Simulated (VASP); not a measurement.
The system is Ti3Ag.

```xyz
4
Lattice="4.1870 0.0000 0.0000 0.0000 4.1870 0.0000 0.0000 0.0000 3.9500" Properties=species:S:1:pos:R:3 pbc="T T T"
Ag    0.0000    0.0000    0.0000
Ti    2.0935    2.0935    0.0000
Ti    2.0935    0.0000    1.9750
Ti    0.0000    2.0935    1.9750
```

| Property | Result |
| --- | --- |
| Program | VASP 6.6.1 |
| Task | relaxation of cell and atoms |
| Functional | r2SCAN |
| Potentials or basis | VASP PAW PBE potentials, release 64 (Ag, Ti_sv) |
| Cutoff | 600 eV |
| k mesh | 7 × 7 × 7 |
| Occupations | methfessel-paxton, width 0.1 eV |
| Spin | no spin polarisation |

At the start: pressure -2.0 GPa; volume 17.31 Å³/atom.

How do energy, volume and symmetry change on relaxing?

Over 6 steps the energy falls by 7.4 meV/atom and the volume is 17.03 Å³/atom (-1.6 %); space group Pm-3m (No. 221, to 0.05 Å).

Step by step:
```tsv
step	energy change (eV)	largest force (eV/Å)	pressure (GPa)	volume (Å³)
1	0.0000	0.0000	-2.00	69.25
2	-0.0118	0.0000	1.80	67.10
3	-0.0140	0.0000	0.68	67.70
4	-0.0220	0.0000	0.46	67.83
5	-0.0294	0.0000	0.03	68.09
6	-0.0294	0.0000	-0.01	68.11
```

Final structure:
```
Ag Ti
1.0
     4.08405    0.00000    0.00000
     0.00000    4.08405    0.00000
     0.00000    0.00000    4.08359
Ag Ti
1 3
Direct
  0.00000 0.00000 0.00000
  0.50000 0.50000 0.00000
  0.50000 0.00000 0.50000
  0.00000 0.50000 0.50000
```

Caveat: the PAW data sets were made with another functional, which shifts forces and pressure a little.

Run time: the r2SCAN cell relaxation behind this (4 atoms in its input) took 39 min of wall time on one MPI rank of AMD EPYC 7R43 (Zen 3). Command: `mpirun -np 1 vasp_std > vasp.out`. The host was shared with other jobs.
